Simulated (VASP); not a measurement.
# Li2O: Li into a neighbouring Li vacancy, part 4 of 5

How hard is this move in Li2O: Li into a neighbouring Li vacancy? Both ends are relaxed first, then a band of images between them. The start is a computed cell from the Materials Project.

VASP 6.6.1; PBEsol; plane waves and PAW (O, Li).

So far. Step 3 (Relax the start): The run ended after 11 ionic steps, 1.138 eV below its first step, once the forces on the free atoms met EDIFFG = -0.05. Step 4 (Relax the end): The run ended after 12 ionic steps, 1.254 eV below its first step, once the forces on the free atoms met EDIFFG = -0.05.

### Step 5. Nudged elastic band

Images on a straight line between the ends relax across the path, while springs keep them spaced along it.

This cell carries charge -1, set by NELECT and balanced by a uniform background.

The input, INCAR:

```
SYSTEM = Li23O12
PREC = Normal
ENCUT = 400
EDIFF = 1E-05
NELM = 120
ISMEAR = 0
SIGMA = 0.05
LREAL = Auto
ALGO = Fast
GGA = PS
NELECT = 96
NBANDS = 72
LWAVE = .FALSE.
LCHARG = .FALSE.
NCORE = 2
IMAGES = 3
SPRING = -5
IBRION = 1
POTIM = 0.3
NSW = 50
EDIFFG = -0.05
ISYM = 0
ISIF = 0
```

The input, POSCAR:

```
Li23O12
1.0
    0.0000000000      4.5970340762      4.5970340762
    4.5970340762      0.0000000000      4.5970340762
    6.8955511143      6.8955511143      0.0000000000
O Li
12 23
Direct
    0.9947638520      0.9943641758      0.9954810013
    0.9909725694      0.9909193716      0.3498457932
    0.0014489724      0.0016846664      0.6642376235
    0.9951383811      0.5175949193      0.9944802648
    0.0036145680      0.5001846149      0.3309086334
    0.0007947508      0.4958709560      0.6701152399
    0.5178305521      0.9951702455      0.9945974455
    0.5002122273      0.0037213549      0.3309533826
    0.4958184786      0.0008309063      0.6700589621
    0.4963353079      0.4960754910      0.0064863320
    0.4992454600      0.4994086110      0.3313368871
    0.4988158096      0.4987900331      0.6668883899
    0.1228710706      0.1233270362      0.4192365678
    0.1232380998      0.1234901677      0.7503026781
    0.1208248822      0.6287048471      0.0809218403
    0.1239276816      0.6238986534      0.4190979246
    0.1257044018      0.6261681236      0.7502947625
    0.6285984930      0.1205987740      0.0810286866
    0.6236421384      0.1238560831      0.4193223539
    0.6260178487      0.1257133619      0.7504225441
    0.6288208357      0.6288166512      0.0803425667
    0.6340420058      0.6340862642      0.3972222456
    0.6146566968      0.6146599901      0.7680255204
    0.3755077317      0.3754396386      0.2487679595
    0.3769744849      0.3767831663      0.5824419191
    0.3493134074      0.3491330659      0.9347792997
    0.3492180009      0.8995976538      0.2335729861
    0.3810143504      0.8697660733      0.5823251476
    0.3495243288      0.8995361932      0.9338933629
    0.8993115827      0.3491980913      0.2336490759
    0.8696431609      0.3815006991      0.5823279934
    0.8996329897      0.3496264546      0.9337431088
    0.8997900057      0.8991270087      0.2341421195
    0.8692895807      0.8694585123      0.5897749246
    0.8764695606      0.8766023629      0.9133422492
```

The input, KPOINTS:

```
Automatic mesh
0
Gamma
2 2 2
0 0 0
```

The input, 00/POSCAR:

```
Li23O12
1.0
    0.0000000000      4.5970340762      4.5970340762
    4.5970340762      0.0000000000      4.5970340762
    6.8955511143      6.8955511143      0.0000000000
O Li
12 23
Direct
    0.9947638520      0.9943641758      0.9954810013
    0.9909725694      0.9909193716      0.3498457932
    0.0014489724      0.0016846664      0.6642376235
    0.9951383811      0.5175949193      0.9944802648
    0.0036145680      0.5001846149      0.3309086334
    0.0007947508      0.4958709560      0.6701152399
    0.5178305521      0.9951702455      0.9945974455
    0.5002122273      0.0037213549      0.3309533826
    0.4958184786      0.0008309063      0.6700589621
    0.4963353079      0.4960754910      0.0064863320
    0.4992454600      0.4994086110      0.3313368871
    0.4988158096      0.4987900331      0.6668883899
    0.1228710706      0.1233270362      0.4192365678
    0.1232380998      0.1234901677      0.7503026781
    0.1208248822      0.6287048471      0.0809218403
    0.1239276816      0.6238986534      0.4190979246
    0.1257044018      0.6261681236      0.7502947625
    0.6285984930      0.1205987740      0.0810286866
    0.6236421384      0.1238560831      0.4193223539
    0.6260178487      0.1257133619      0.7504225441
    0.6288208357      0.6288166512      0.0803425667
    0.6340420058      0.6340862642      0.3972222456
    0.6146566968      0.6146599901      0.7680255204
    0.3755077317      0.3754396386      0.2487679595
    0.3769744849      0.3767831663      0.5824419191
    0.3493134074      0.3491330659      0.9347792997
    0.3492180009      0.8995976538      0.2335729861
    0.3810143504      0.8697660733      0.5823251476
    0.3495243288      0.8995361932      0.9338933629
    0.8993115827      0.3491980913      0.2336490759
    0.8696431609      0.3815006991      0.5823279934
    0.8996329897      0.3496264546      0.9337431088
    0.8997900057      0.8991270087      0.2341421195
    0.8692895807      0.8694585123      0.5897749246
    0.8764695606      0.8766023629      0.9133422492
```

The input, 01/POSCAR:

```
Li23O12
1.0
    0.0000000000      4.5970340762      4.5970340762
    4.5970340762      0.0000000000      4.5970340762
    6.8955511143      6.8955511143      0.0000000000
O Li
12 23
Direct
    0.9966815617      0.9966294866      0.9951119772
    0.9931439186      0.9933412331      0.3458363196
    0.0008468574      0.0012715172      0.6655179197
    0.9917052943      0.5143493338      0.9973376307
    0.0033120662      0.4998145461      0.3309410685
    0.0001908799      0.4959527034      0.6699490170
    0.5142903574      0.9919929738      0.9973851805
    0.4995969341      0.0036834598      0.3309380921
    0.4956764212      0.0004754044      0.6698984048
    0.4981701914      0.4982931606      0.0062287455
    0.4985914396      0.4989503888      0.3327623874
    0.5010196642      0.5012156800      0.6628495442
    0.1223435853      0.1230380871      0.4190859402
    0.1232613991      0.1236620504      0.7507140021
    0.1277919633      0.6215690932      0.0775820365
    0.1221697256      0.6255825315      0.4188787410
    0.1316512394      0.6195068071      0.7545960115
    0.6211620233      0.1280189053      0.0775523829
    0.6251343002      0.1222941362      0.4191416656
    0.6192714080      0.1319281522      0.7545337968
    0.6270751449      0.6273434212      0.0821115412
    0.6328846198      0.6331240575      0.4006516378
    0.6106328015      0.6110174449      0.7677689592
    0.3754189852      0.3756055588      0.2492808683
    0.3766482434      0.3767701186      0.5820544172
    0.2994161648      0.2994490372      0.9674665718
    0.3553040072      0.8929762524      0.2377308006
    0.3793834016      0.8712522010      0.5821008912
    0.3566405484      0.8922953528      0.9303672859
    0.8924281879      0.3555289588      0.2378295860
    0.8708835314      0.3800716154      0.5821351348
    0.8921015422      0.3569913760      0.9302205643
    0.8957217816      0.8955944664      0.2338009296
    0.8679275114      0.8681667209      0.5934966346
    0.8747993331      0.8751607756      0.9150838216
```

The input, 02/POSCAR:

```
Li23O12
1.0
    0.0000000000      4.5970340762      4.5970340762
    4.5970340762      0.0000000000      4.5970340762
    6.8955511143      6.8955511143      0.0000000000
O Li
12 23
Direct
    0.9985992714      0.9988947974      0.9947429530
    0.9953152678      0.9957630946      0.3418268460
    0.0002447425      0.0008583681      0.6667982158
    0.9882722075      0.5111037484      1.0001949966
    0.0030095645      0.4994444774      0.3309735036
   -0.0004129909      0.4960344508      0.6697827941
    0.5107501627      0.9888157022      1.0001729154
    0.4989816408      0.0036455646      0.3309228016
    0.4955343638      0.0001199025      0.6697378476
    0.5000050750      0.5005108302      0.0059711590
    0.4979374192      0.4984921665      0.3341878877
    0.5032235189      0.5036413270      0.6588106986
    0.1218161000      0.1227491380      0.4189353126
    0.1232846984      0.1238339331      0.7511253261
    0.1347590444      0.6144333392      0.0742422328
    0.1204117697      0.6272664096      0.4186595575
    0.1375980770      0.6128454906      0.7588972604
    0.6137255536      0.1354390366      0.0740760792
    0.6266264620      0.1207321892      0.4189609773
    0.6125249672      0.1381429424      0.7586450494
    0.6253294542      0.6258701912      0.0838805158
    0.6317272338      0.6321618508      0.4040810300
    0.6066089062      0.6073748996      0.7675123980
    0.3753302386      0.3757714790      0.2497937772
    0.3763220020      0.3767570710      0.5816669154
    0.2495189221      0.2497650085      1.0001538438
    0.3613900136      0.8863548510      0.2418886152
    0.3777524528      0.8727383288      0.5818766347
    0.3637567680      0.8850545123      0.9268412090
    0.8855447931      0.3618598264      0.2420100961
    0.8721239020      0.3786425318      0.5819422762
    0.8845700947      0.3643562974      0.9266980198
    0.8916535576      0.8920619242      0.2334597398
    0.8665654422      0.8668749295      0.5972183446
    0.8731291056      0.8737191884      0.9168253940
```

The input, 03/POSCAR:

```
Li23O12
1.0
    0.0000000000      4.5970340762      4.5970340762
    4.5970340762      0.0000000000      4.5970340762
    6.8955511143      6.8955511143      0.0000000000
O Li
12 23
Direct
    1.0005169810      1.0011601083      0.9943739289
    0.9974866169      0.9981849561      0.3378173725
   -0.0003573725      0.0004452190      0.6680785120
    0.9848391207      0.5078581629      1.0030523626
    0.0027070628      0.4990744086      0.3310059388
   -0.0010168618      0.4961161983      0.6696165711
    0.5072099680      0.9856384305      1.0029606504
    0.4983663476      0.0036076694      0.3309075111
    0.4953923064     -0.0002355993      0.6695772903
    0.5018399585      0.5027284997      0.0057135726
    0.4972833989      0.4980339442      0.3356133881
    0.5054273736      0.5060669740      0.6547718530
    0.1212886147      0.1224601889      0.4187846849
    0.1233079976      0.1240058158      0.7515366502
    0.1417261256      0.6072975852      0.0709024290
    0.1186538138      0.6289502877      0.4184403740
    0.1435449145      0.6061841741      0.7631985094
    0.6062890839      0.1428591678      0.0705997754
    0.6281186237      0.1191702422      0.4187802889
    0.6057785265      0.1443577327      0.7627563020
    0.6235837634      0.6243969611      0.0856494904
    0.6305698478      0.6311996440      0.4075104222
    0.6025850108      0.6037323544      0.7672558369
    0.3752414920      0.3759373992      0.2503066860
    0.3759957605      0.3767440233      0.5812794136
    0.1996216794      0.2000809798      1.0328411159
    0.3674760199      0.8797334496      0.2460464298
    0.3761215039      0.8742244566      0.5816523782
    0.3708729876      0.8778136718      0.9233151320
    0.8786613983      0.3681906940      0.2461906062
    0.8733642725      0.3772134481      0.5817494177
    0.8770386472      0.3717212189      0.9231754754
    0.8875853335      0.8885293819      0.2331185499
    0.8652033729      0.8655831381      0.6009400546
    0.8714588782      0.8722776012      0.9185669665
```

The input, 04/POSCAR:

```
Li23O12
1.0
    0.0000000000      4.5970340762      4.5970340762
    4.5970340762      0.0000000000      4.5970340762
    6.8955511143      6.8955511143      0.0000000000
O Li
12 23
Direct
    1.0024346907      1.0034254191      0.9940049048
    0.9996579661      1.0006068176      0.3338078989
   -0.0009594875      0.0000320698      0.6693588081
    0.9814060339      0.5046125774      1.0059097285
    0.0024045610      0.4987043398      0.3310383739
   -0.0016207327      0.4961979457      0.6694503482
    0.5036697733      0.9824611588      1.0057483854
    0.4977510544      0.0035697743      0.3308922206
    0.4952502490     -0.0005911012      0.6694167330
    0.5036748420      0.5049461693      0.0054559861
    0.4966293785      0.4975757220      0.3370388884
    0.5076312282      0.5084926209      0.6507330073
    0.1207611294      0.1221712398      0.4186340573
    0.1233312969      0.1241776985      0.7519479742
    0.1486932067      0.6001618313      0.0675626252
    0.1168958578      0.6306341658      0.4182211904
    0.1494917521      0.5995228576      0.7674997584
    0.5988526142      0.1502792991      0.0671234717
    0.6296107855      0.1176082953      0.4185996006
    0.5990320858      0.1505725230      0.7668675547
    0.6218380726      0.6229237311      0.0874184649
    0.6294124618      0.6302374373      0.4109398144
    0.5985611155      0.6000898092      0.7669992757
    0.3751527455      0.3761033194      0.2508195948
    0.3756695190      0.3767309756      0.5808919117
    0.1497244368      0.1503969511      1.0655283880
    0.3735620262      0.8731120482      0.2502042443
    0.3744905551      0.8757105843      0.5814281218
    0.3779892072      0.8705728314      0.9197890550
    0.8717780035      0.3745215615      0.2503711163
    0.8746046430      0.3757843644      0.5815565591
    0.8695071997      0.3790861403      0.9196529309
    0.8835171094      0.8849968396      0.2327773600
    0.8638413036      0.8642913467      0.6046617646
    0.8697886507      0.8708360139      0.9203085389
```

Potentials, in the order of the species: O and Li (PBE family, release 64).

On the command line:

```sh
$ mpirun -np 6 vasp_std
```

Log:

```text
[banner, memory and clock lines left out]
running    6 mpi-ranks, on    1 nodes
 each image running on    2 cores
 distrk:  each k-point on    2 cores,    1 groups
 distr:  one band on    2 cores,    1 groups

 POSCAR found type information on POSCAR O Li
 01/POSCAR found :  2 types and      35 ions
 [... a notice as in an earlier step ...]

 LDA part: xc-table for (Slater+PW92), standard interpolation
 POSCAR found type information on POSCAR O Li
 00/POSCAR found :  2 types and      35 ions
 POSCAR found type information on POSCAR O Li
 04/POSCAR found :  2 types and      35 ions
 POSCAR, INCAR and KPOINTS ok, starting setup
 FFT: planning ... GRIDC
 FFT: planning ... GRID_SOFT
 FFT: planning ... GRID
 WAVECAR not read
 entering main loop
       N       E                     dE             d eps       ncg     rms          rms(c)
DAV:   1     0.393672629738E+03    0.39367E+03   -0.38351E+04  1152   0.958E+02
DAV:   2    -0.150449852414E+03   -0.54412E+03   -0.51873E+03  1472   0.230E+02
DAV:   3    -0.189989515409E+03   -0.39540E+02   -0.39286E+02  1360   0.661E+01
DAV:   4    -0.190375684892E+03   -0.38617E+00   -0.38580E+00  1360   0.702E+00
BRMIX: very serious problems
 the old and the new charge density differ
 old charge density:    95.00000 new   95.99998
DAV:   5    -0.190379323613E+03   -0.36387E-02   -0.36382E-02  1360   0.659E-01BRMIX: very serious problems
 the old and the new charge density differ
 old charge density:    95.00000 new   95.99998
    0.239E+01
BRMIX: very serious problems
 the old and the new charge density differ
 old charge density:    95.00000 new   95.99999
RMM:   6    -0.170833615442E+03    0.19546E+02   -0.79943E+01  1152   0.248E+01    0.885E+00
RMM:   7    -0.170611281657E+03    0.22233E+00   -0.41587E+00  1152   0.521E+00    0.556E+00
RMM:   8    -0.170394205419E+03    0.21708E+00   -0.11515E+00  1152   0.496E+00    0.138E+00
RMM:   9    -0.170354906464E+03    0.39299E-01   -0.72177E-02  1152   0.890E-01    0.850E-01
RMM:  10    -0.170355626979E+03   -0.72051E-03   -0.20012E-01  1152   0.122E+00    0.462E-01
RMM:  11    -0.170352587011E+03    0.30400E-02   -0.18527E-02  1152   0.423E-01    0.351E-02
RMM:  12    -0.170352750878E+03   -0.16387E-03   -0.12202E-03  1152   0.139E-01    0.301E-02
RMM:  13    -0.170352815563E+03   -0.64685E-04   -0.46803E-04  1152   0.581E-02    0.504E-02
RMM:  14    -0.170352752836E+03    0.62727E-04   -0.16589E-04  1152   0.398E-02    0.933E-03
RMM:  15    -0.170352755529E+03   -0.26937E-05   -0.52945E-05  1024   0.212E-02
   1 F= -.17035276E+03 E0= -.17035276E+03  d E =-.170353E+03
 BRION: g(F)=  0.156E+00 g(S)=  0.000E+00
 bond charge predicted
       N       E                     dE             d eps       ncg     rms          rms(c)
DAV:   1    -0.170377623946E+03   -0.24871E-01   -0.36397E+00  1344   0.721E+00    0.271E-01
RMM:   2    -0.170382551383E+03   -0.49274E-02   -0.68309E-02  1152   0.906E-01    0.111E-01
RMM:   3    -0.170382026117E+03    0.52527E-03   -0.33593E-03  1152   0.223E-01    0.738E-02
RMM:   4    -0.170381763686E+03    0.26243E-03   -0.12495E-03  1145   0.103E-01    0.163E-02
RMM:   5    -0.170381768556E+03   -0.48703E-05   -0.77790E-05  1069   0.316E-02
   2 F= -.17038177E+03 E0= -.17038177E+03  d E =-.290130E-01
[...]
3 F= -.17040254E+03 E0= -.17040254E+03  d E =-.207686E-01
[...]
4 F= -.17040713E+03 E0= -.17040713E+03  d E =-.459657E-02
[...]
5 F= -.17041589E+03 E0= -.17041589E+03  d E =-.876059E-02
[...]
6 F= -.17041857E+03 E0= -.17041857E+03  d E =-.267623E-02
[...]
7 F= -.17042348E+03 E0= -.17042348E+03  d E =-.491312E-02
[...]
8 F= -.17042503E+03 E0= -.17042503E+03  d E =-.154729E-02
 BRION: g(F)=  0.148E-02 g(S)=  0.000E+00
 BRIONS problems: POTIM should be increased
 retain N=  1 mean eig=10.12
 eig:  10.116
 bond charge predicted
       N       E                     dE             d eps       ncg     rms          rms(c)
DAV:   1    -0.170426719792E+03   -0.16846E-02   -0.58854E-01  1224   0.302E+00    0.116E-01
RMM:   2    -0.170427634103E+03   -0.91431E-03   -0.10420E-02  1152   0.377E-01    0.349E-02
RMM:   3    -0.170427639171E+03   -0.50681E-05   -0.50722E-04  1152   0.935E-02    0.240E-02
RMM:   4    -0.170427621848E+03    0.17323E-04   -0.99742E-05  1133   0.349E-02    0.587E-03
RMM:   5    -0.170427622731E+03   -0.88281E-06   -0.89957E-06   770   0.112E-02
   9 F= -.17042762E+03 E0= -.17042762E+03  d E =-.259177E-02
 BRION: g(F)=  0.108E-02 g(S)=  0.000E+00
 BRIONS problems: POTIM should be increased
 retain N=  1 mean eig=11.61
 eig:  11.609
 reached required accuracy - stopping structural energy minimisation
```

The job ended after 4.6 min (6 MPI ranks of AMD EPYC 7571, shared host; peak memory 0.97 GiB; 27 min of CPU time).

(Part 4 of 5 ends here.)

[Lines on the potential files, build, host, timing and source positions are cut from VASP's logs without a mark.]

[Logs are printed without paths, hosts, clocks, repeated set-up lines and the standing remarks that a program may print on its own settings, such as how far it seeks lower states.]

[Hosts, paths, dates, database ids (printed as entryN), source tags and the programs' standing remarks are cut or masked in the printed files.]

[Runs that stopped without an error message from VASP are left out.]
